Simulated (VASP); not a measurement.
# Lattice of SbPd, functional by functional

How much does the relaxed cell of SbPd depend on the functional? The starting structure is a measured crystal structure from the Crystallography Open Database. The first relaxation on each setting starts from this cell expanded by 3 % in volume.

Main program and level: VASP 6.6.1; Kohn-Sham DFT with plane waves and PAW; PBEsol, LDA, PBE, PBEsol + D3(BJ), r2SCAN and r2SCAN + rVV10.

**1. Starting point**

Symmetry: P6_3/mmc, No. 194, hexagonal system. The conventional cell has a = 4.075 Å, b = 4.075 Å, c = 5.591 Å, α = 90.00°, β = 90.00°, γ = 120.00°. Nearest to Sb lie 6 Pd at 2.74 Å. Nearest to Pd lie 6 Sb at 2.74 Å and 2 Pd at 2.80 Å. Farther neighbours are not listed.

Coordinates:

```cif
data_structure
_symmetry_space_group_name_H-M 'P 1'
_symmetry_Int_Tables_number 1
_cell_length_a 4.0753
_cell_length_b 4.0753
_cell_length_c 5.5910
_cell_angle_alpha 90.000
_cell_angle_beta 90.000
_cell_angle_gamma 120.000
_cell_volume 80.42
loop_
_atom_site_label
_atom_site_type_symbol
_atom_site_fract_x
_atom_site_fract_y
_atom_site_fract_z
_atom_site_occupancy
Sb1 Sb 0.66667 0.33333 0.75000 1
Sb2 Sb 0.33333 0.66667 0.25000 1
Pd3 Pd 0.00000 0.00000 0.50000 1
Pd4 Pd 0.00000 0.00000 0.00000 1
```

**2. Relaxation with PBEsol**

PBEsol restores the gradient expansion of exchange and is tuned for the cells of solids. This run starts from the cell of an earlier relaxation, which isn't shown; the restart sets up the plane waves anew.

INCAR

```
SYSTEM = SbPd
PREC = Accurate
ENCUT = 450
EDIFF = 1E-06
NELM = 100
ISMEAR = 1
SIGMA = 0.15
LREAL = .FALSE.
ALGO = Normal
GGA = PS
NBANDS = 21
LASPH = .TRUE.
LORBIT = 11
LWAVE = .FALSE.
LCHARG = .FALSE.
KPAR = 8
IBRION = 2
NSW = 50
ISIF = 3
EDIFFG = -0.006
```

POSCAR

```
SbPd
1.0
    4.0824305962      0.0000000000      0.0000000000
   -2.0412152981      3.5354886055      0.0000000000
    0.0000000000      0.0000000000      5.5758795366
Sb Pd
2 2
Direct
    0.6666666667      0.3333333333      0.7500000000
    0.3333333333      0.6666666667      0.2500000000
    0.0000000000      0.0000000000      0.5000000000
    0.0000000000      0.0000000000      0.0000000000
```

KPOINTS

```
Automatic mesh
0
Gamma
12 12 6
0 0 0
```

The projector-augmented-wave data sets are Sb and Pd (PBE family, release 64).

Command:

```bash
> mpirun -np 8 vasp_std
```

Log:

```text
[banner, memory and clock lines left out]
running    8 mpi-ranks, on    1 nodes
 distrk:  each k-point on    1 cores,    8 groups
 distr:  one band on    1 cores,    1 groups

 POSCAR found type information on POSCAR SbPd
 POSCAR found :  2 types and       4 ions
|                                                                             |
|           W    W    AA    RRRRR   N    N  II  N    N   GGGG   !!!           |
|           W    W   A  A   R    R  NN   N  II  NN   N  G    G  !!!           |
|           W    W  A    A  R    R  N N  N  II  N N  N  G       !!!           |
|           W WW W  AAAAAA  RRRRR   N  N N  II  N  N N  G  GGG   !            |
|           WW  WW  A    A  R   R   N   NN  II  N   NN  G    G                |
|           W    W  A    A  R    R  N    N  II  N    N   GGGG   !!!           |
|                                                                             |
|     For optimal performance we recommend to set                             |
|       NCORE = 2 up to number-of-cores-per-socket                            |
|     NCORE specifies how many cores store one orbital (NPAR=cpu/NCORE).      |
|     This setting can greatly improve the performance of VASP for DFT.       |
|     The default, NCORE=1 might be grossly inefficient on modern             |
|     multi-core architectures or massively parallel machines. Do your        |
|     Unfortunately you need to use the default for GW and RPA                |
|     calculations (for HF NCORE is supported but not extensively tested      |
|     yet).                                                                   |
|                                                                             |

|                                                                             |
|               ----> ADVICE to this user running VASP <----                  |
|                                                                             |
|     You enforced a specific xc type in the INCAR file but a different       |
|     [... a line on the potential file left out ...]
|     I HOPE YOU KNOW WHAT YOU ARE DOING!                                     |
|                                                                             |

 LDA part: xc-table for (Slater+PW92), standard interpolation
 POSCAR, INCAR and KPOINTS ok, starting setup
 FFT: planning ... GRIDC
 FFT: planning ... GRID_SOFT
 FFT: planning ... GRID
 WAVECAR not read
 entering main loop
       N       E                     dE             d eps       ncg     rms          rms(c)
DAV:   1     0.154953550523E+03    0.15495E+03   -0.11609E+04  3200   0.111E+03
DAV:   2    -0.173380696607E+02   -0.17229E+03   -0.16402E+03  3607   0.244E+02
DAV:   3    -0.233004277340E+02   -0.59624E+01   -0.58458E+01  3727   0.488E+01
DAV:   4    -0.233739124879E+02   -0.73485E-01   -0.73299E-01  3565   0.578E+00
DAV:   5    -0.233754206598E+02   -0.15082E-02   -0.15080E-02  3805   0.873E-01    0.104E+01
DAV:   6    -0.230325410663E+02    0.34288E+00   -0.17386E+00  3437   0.122E+01    0.496E+00
DAV:   7    -0.229324385373E+02    0.10010E+00   -0.32533E-01  3342   0.576E+00    0.318E+00
DAV:   8    -0.228985848398E+02    0.33854E-01   -0.11043E-01  3467   0.271E+00    0.284E-01
DAV:   9    -0.228979799508E+02    0.60489E-03   -0.26018E-03  3507   0.349E-01    0.216E-01
DAV:  10    -0.228977483621E+02    0.23159E-03   -0.10047E-03  3412   0.208E-01    0.285E-02
DAV:  11    -0.228977377646E+02    0.10597E-04   -0.70532E-05  3748   0.758E-02    0.157E-02
DAV:  12    -0.228977392453E+02   -0.14807E-05   -0.51820E-06  3444   0.165E-02    0.104E-02
DAV:  13    -0.228977383864E+02    0.85891E-06   -0.46069E-07  2006   0.499E-03
   1 F= -.22897738E+02 E0= -.22897509E+02  d E =-.228977E+02
 curvature:   0.00 expect dE= 0.000E+00 dE for cont linesearch  0.000E+00
 trial: gam= 0.00000 g(F)=  0.122E-49 g(S)=  0.114E-05 ort = 0.000E+00 (trialstep = 0.100E+01)
 search vector abs. value=  0.114E-05
 reached required accuracy - stopping structural energy minimisation
```

The job ended after 6.6 s (8 MPI ranks of Intel Xeon 6975P-C (Granite Rapids), shared host; peak memory 1.9 GiB).

The logs omit lines about the potential files and the build; timing stands in the text.

Parts of OUTCAR (step 2):

```text
ion  position               nearest neighbor table
   1  0.667  0.333  0.750-   3 2.74   4 2.74   3 2.74   4 2.74   3 2.74   4 2.74   2 3.65   2 3.65
                             2 3.65   2 3.65   2 3.65   2 3.65
   2  0.333  0.667  0.250-   3 2.74   4 2.74   3 2.74   4 2.74   3 2.74   4 2.74   1 3.65   1 3.65
                             1 3.65   1 3.65   1 3.65   1 3.65
   3  0.000  0.000  0.500-   1 2.74   2 2.74   1 2.74   2 2.74   1 2.74   2 2.74   4 2.79   4 2.79

  LATTYP: Found a hexagonal cell.
 ALAT       =     4.0824305962
 C/A-ratio  =     1.3658234733

 Subroutine GETGRP returns: Found 24 space group operations
 (whereof 12 operations were pure point group operations)

The static configuration has the point symmetry D_3d.
 The point group associated with its full space group is D_6h.

 Found     76 irreducible k-points:

   k-points           NKPTS =     76   k-points in BZ     NKDIM =     76   number of bands    NBANDS=     21

   dimension x,y,z NGX =    28 NGY =   28 NGZ =   40
   dimension x,y,z NGXF=    56 NGYF=   56 NGZF=   80

   ENCUT  =  450.0 eV  33.07 Ry    5.75 a.u.   7.06  7.06  9.64*2*pi/ulx,y,z

   NELECT =      30.0000    total number of electrons

 k-points in reciprocal lattice and weights: Automatic mesh
   0.00000000  0.00000000  0.00000000       0.001
   0.08333333 -0.00000000  0.00000000       0.007
   0.16666667  0.00000000  0.00000000       0.007
   0.25000000 -0.00000000  0.00000000       0.007
   0.33333333 -0.00000000  0.00000000       0.007
   0.41666667 -0.00000000  0.00000000       0.007
   0.50000000 -0.00000000  0.00000000       0.003
   0.08333333  0.08333333  0.00000000       0.007
   0.16666667  0.08333333  0.00000000       0.014
[...]
0.33333333  0.25000000  0.50000000       0.014
   0.33333333  0.33333333  0.50000000       0.002

 average (electrostatic) potential at core
       1 -83.3328       2 -83.3328       3 -71.4487       4 -71.4487

 E-fermi :   9.4583

 k-point     1 :       0.0000    0.0000    0.0000
  band No.  band energies     occupation
    ...
      9       6.0714      2.00000
     10       6.0714      2.00000
     11       7.1226      2.00000
     12       7.1226      2.00000
     13       9.4023      1.58559
     14      10.0306     -0.00000
     15      10.0306     -0.00000
     16      12.1448     -0.00000
     17      12.5271      0.00000
     18      12.6384      0.00000
    ...

 k-point     2 :       0.0833   -0.0000    0.0000
  band No.  band energies     occupation
    ...
     10       6.0961      2.00000
     11       7.1109      2.00000
     12       7.1233      2.00000
     13       9.3638      1.86604
     14       9.4813      0.74357
     15       9.8412     -0.00182
     16      11.7776     -0.00000
     17      12.1911     -0.00000
     18      12.6552      0.00000
     19      13.4820      0.00000
    ...

 k-point     3 :       0.1667    0.0000    0.0000
  band No.  band energies     occupation
    ...
     11       7.0821      2.00000
     12       7.1254      2.00000
     13       8.4243      2.00000
     14       9.2374      2.05771
     15       9.3440      1.95943
     16      11.0711     -0.00000
     17      12.2138     -0.00000
     18      12.7711      0.00000
     19      13.8583      0.00000
     20      15.5338      0.00000
    ...

  Total        0.0049405      0.0049405      0.0067701      0.0000000      0.0000000     -0.0000000
  in kB        0.0983558      0.0983558      0.1347786      0.0000000      0.0000000     -0.0000000
  external PRESSURE =       0.1104967 kB  Pullay stress =       0.0000000 kB

  energy-cutoff  :      450.00
  volume of cell :       80.48
      direct lattice vectors                 reciprocal lattice vectors
     4.082430596  0.000000000  0.000000000     0.244952113  0.141423168  0.000000000
    -2.041215298  3.535488605  0.000000000     0.000000000  0.282846337  0.000000000
     0.000000000  0.000000000  5.575879537     0.000000000  0.000000000  0.179343903

 POSITION                                       TOTAL-FORCE (eV/Angst)
 -----------------------------------------------------------------------------------
      2.04122      1.17850      4.18191        -0.000000     -0.000000      0.000000
     -0.00000      2.35699      1.39397         0.000000      0.000000      0.000000
      0.00000      0.00000      2.78794        -0.000000      0.000000      0.000000
      0.00000      0.00000      0.00000        -0.000000      0.000000      0.000000
 -----------------------------------------------------------------------------------
    total drift:                                0.000000     -0.000000      0.000000

  FREE ENERGIE OF THE ION-ELECTRON SYSTEM (eV)
  ---------------------------------------------------
  free  energy   TOTEN  =       -22.8977383864 eV

  energy  without entropy=      -22.8970502336  energy(sigma->0) =      -22.89750900

 reached required accuracy - stopping structural energy minimisation

 total charge
# of ion       s       p       d       tot
------------------------------------------
    1        1.154   1.166   0.063   2.382
    2        1.154   1.166   0.063   2.382
    3        0.478   0.529   8.609   9.616
    4        0.478   0.529   8.609   9.616
--------------------------------------------------
tot          3.263   3.389  17.344  23.996

[... 3 further parts left out ...]
```

CONTCAR:

```
SbPd
   1.00000000000000
     4.0824305962000000    0.0000000000000000    0.0000000000000000
    -2.0412152981000000    3.5354886054999999    0.0000000000000000
     0.0000000000000000    0.0000000000000000    5.5758795365999996
  Sb              Pd
     2     2
Direct
     0.6666666667000030    0.3333333332999970    0.7500000000000000
     0.3333333332999970    0.6666666667000030    0.2500000000000000
     0.0000000000000000    0.0000000000000000    0.5000000000000000
     0.0000000000000000    0.0000000000000000    0.0000000000000000
```

The PAW data sets were made with PBE, which is usual practice but a small mismatch for other functionals. The run keeps the 24 symmetry operations of its start, so it cannot find a distortion of lower symmetry.

With PBEsol the relaxed cell holds 20.120 Å³ an atom, +0.08 % against the measured cell, with a = 4.082 Å and c = 5.576 Å.

**3. Relaxation with LDA**

LDA, the lowest rung, knows the local density alone. This run starts from the cell of an earlier relaxation, which isn't shown; the restart sets up the plane waves anew.

Edit INCAR of step 2 so:

```diff
@@ -9,3 +9,3 @@
 ALGO = Normal
-GGA = PS
+GGA = CA
 NBANDS = 21
```

POSCAR

```
SbPd
1.0
    4.0541403814      0.0000000000      0.0000000000
   -2.0270701907      3.5109885608      0.0000000000
    0.0000000000      0.0000000000      5.5326234779
Sb Pd
2 2
Direct
    0.6666666667      0.3333333333      0.7500000000
    0.3333333333      0.6666666667      0.2500000000
    0.0000000000      0.0000000000      0.5000000000
    0.0000000000      0.0000000000      0.0000000000
```

KPOINTS is that of step 2.

PAW data sets: Sb and Pd (LDA family, release 64).

Command:

```bash
> mpirun -np 8 vasp_std
```

Log:

```text
[banner, memory and clock lines left out]
running    8 mpi-ranks, on    1 nodes
[...]
[... a notice as in an earlier step ...]

 LDA part: xc-table for (Slater(with rela. corr.)+CA(PZ))
 , standard interpolation
 POSCAR, INCAR and KPOINTS ok, starting setup
[...]
entering main loop
       N       E                     dE             d eps       ncg     rms          rms(c)
DAV:   1     0.161703464861E+03    0.16170E+03   -0.11541E+04  3192   0.111E+03
DAV:   2    -0.181926405537E+02   -0.17990E+03   -0.17086E+03  3646   0.244E+02
DAV:   3    -0.248639671935E+02   -0.66713E+01   -0.65302E+01  3742   0.520E+01
DAV:   4    -0.249468933199E+02   -0.82926E-01   -0.82887E-01  3542   0.617E+00
[...]
DAV:  11    -0.245067243985E+02    0.10427E-04   -0.54132E-05  3735   0.678E-02    0.772E-03
DAV:  12    -0.245067254239E+02   -0.10254E-05   -0.36024E-06  3445   0.124E-02    0.699E-03
DAV:  13    -0.245067253446E+02    0.79312E-07   -0.15449E-07  1836   0.281E-03
   1 F= -.24506725E+02 E0= -.24506728E+02  d E =-.245067E+02
[...]
reached required accuracy - stopping structural energy minimisation
```

The job ended after 6 s (8 MPI ranks; peak memory 1.8 GiB; 43 s of CPU time).

From OUTCAR (step 3):

```text
  Total        0.0138511      0.0138511      0.0227636     -0.0000000      0.0000000     -0.0000000
  in kB        0.2817963      0.2817963      0.4631190     -0.0000000      0.0000000     -0.0000000
  external PRESSURE =       0.3422372 kB  Pullay stress =       0.0000000 kB

 POSITION                                       TOTAL-FORCE (eV/Angst)
 -----------------------------------------------------------------------------------
      2.02707      1.17033      4.14947         0.000000     -0.000000      0.000000
     -0.00000      2.34066      1.38316        -0.000000      0.000000      0.000000
      0.00000      0.00000      2.76631        -0.000000     -0.000000      0.000000
      0.00000      0.00000      0.00000        -0.000000     -0.000000      0.000000
 -----------------------------------------------------------------------------------
    total drift:                                0.000000     -0.000000      0.000000

  FREE ENERGIE OF THE ION-ELECTRON SYSTEM (eV)
  ---------------------------------------------------
  free  energy   TOTEN  =       -24.5067253446 eV

  energy  without entropy=      -24.5067333776  energy(sigma->0) =      -24.50672802

[... 2 parts as in an earlier step ...]

[... 2 further parts left out ...]
[key lines of the parts left out:]
E-fermi :   9.8189
```

With LDA the relaxed cell holds 19.688 Å³ an atom, -2.07 % against the measured cell, with a = 4.054 Å and c = 5.533 Å. That is -2.15 % from PBEsol.

**4. Relaxation with PBE**

PBE, the usual starting point, adds the gradient of the density. This run starts from the cell of an earlier relaxation, which isn't shown; the restart sets up the plane waves anew.

Edit INCAR of step 3 so:

```diff
@@ -9,3 +9,3 @@
 ALGO = Normal
-GGA = CA
+GGA = PE
 NBANDS = 21
```

POSCAR

```
SbPd
1.0
    4.1364305744      0.0000000000      0.0000000000
   -2.0682152872      3.5822539584      0.0000000000
    0.0000000000      0.0000000000      5.6874892966
Sb Pd
2 2
Direct
    0.6666666667      0.3333333333      0.7500000000
    0.3333333333      0.6666666667      0.2500000000
    0.0000000000      0.0000000000      0.5000000000
    0.0000000000      0.0000000000      0.0000000000
```

KPOINTS is that of step 3.

PAW data sets: Sb and Pd (PBE family, release 64).

Command:

```bash
> mpirun -np 8 vasp_std
```

Log:

```text
[banner, memory and clock lines left out]
running    8 mpi-ranks, on    1 nodes
[...]
[... a notice as in an earlier step ...]

 LDA part: xc-table for (Slater+PW92), standard interpolation
 POSCAR, INCAR and KPOINTS ok, starting setup
[...]
entering main loop
       N       E                     dE             d eps       ncg     rms          rms(c)
DAV:   1     0.156908566717E+03    0.15691E+03   -0.11486E+04  3192   0.110E+03
DAV:   2    -0.142748475508E+02   -0.17118E+03   -0.16258E+03  3592   0.240E+02
DAV:   3    -0.206498199917E+02   -0.63750E+01   -0.62086E+01  3750   0.494E+01
DAV:   4    -0.207345974791E+02   -0.84777E-01   -0.84631E-01  3522   0.604E+00
[...]
DAV:  11    -0.204393349166E+02    0.80040E-05   -0.53226E-05  3789   0.681E-02    0.116E-02
DAV:  12    -0.204393412667E+02   -0.63501E-05   -0.11252E-05  3382   0.206E-02    0.841E-03
DAV:  13    -0.204393403543E+02    0.91247E-06   -0.40092E-07  2526   0.460E-03
   1 F= -.20439340E+02 E0= -.20438099E+02  d E =-.204393E+02
[...]
reached required accuracy - stopping structural energy minimisation
```

It took 7.4 s on 8 MPI ranks; peak memory 2.1 GiB.

OUTCAR, selected parts (step 4):

```text
  Total        0.0163604      0.0163604      0.0044419      0.0000000      0.0000000      0.0000000
  in kB        0.3110300      0.3110300      0.0844451      0.0000000      0.0000000      0.0000000
  external PRESSURE =       0.2355017 kB  Pullay stress =       0.0000000 kB

 POSITION                                       TOTAL-FORCE (eV/Angst)
 -----------------------------------------------------------------------------------
      2.06822      1.19408      4.26562        -0.000000     -0.000000      0.000000
     -0.00000      2.38817      1.42187         0.000000      0.000000      0.000000
      0.00000      0.00000      2.84374        -0.000000      0.000000      0.000000
      0.00000      0.00000      0.00000        -0.000000      0.000000      0.000000
 -----------------------------------------------------------------------------------
    total drift:                               -0.000000      0.000000      0.000000

  FREE ENERGIE OF THE ION-ELECTRON SYSTEM (eV)
  ---------------------------------------------------
  free  energy   TOTEN  =       -20.4393403543 eV

  energy  without entropy=      -20.4356148145  energy(sigma->0) =      -20.43809851

[... 2 parts as in an earlier step ...]

[... 2 further parts left out ...]
[key lines of the parts left out:]
E-fermi :   8.9191
```

With PBE the relaxed cell holds 21.069 Å³ an atom, +4.80 % against the measured cell, with a = 4.136 Å and c = 5.687 Å. That is +4.72 % from PBEsol.

[end of part 1 of 2]

[Lines on the potential files, build, host, timing and source positions are cut from VASP's logs without a mark.]

[Logs are printed without paths, hosts, clocks, repeated set-up lines and the standing remarks that a program may print on its own settings, such as how far it seeks lower states.]

[Hosts, paths, dates, database ids (printed as entryN), source tags and the programs' standing remarks are cut or masked in the printed files.]
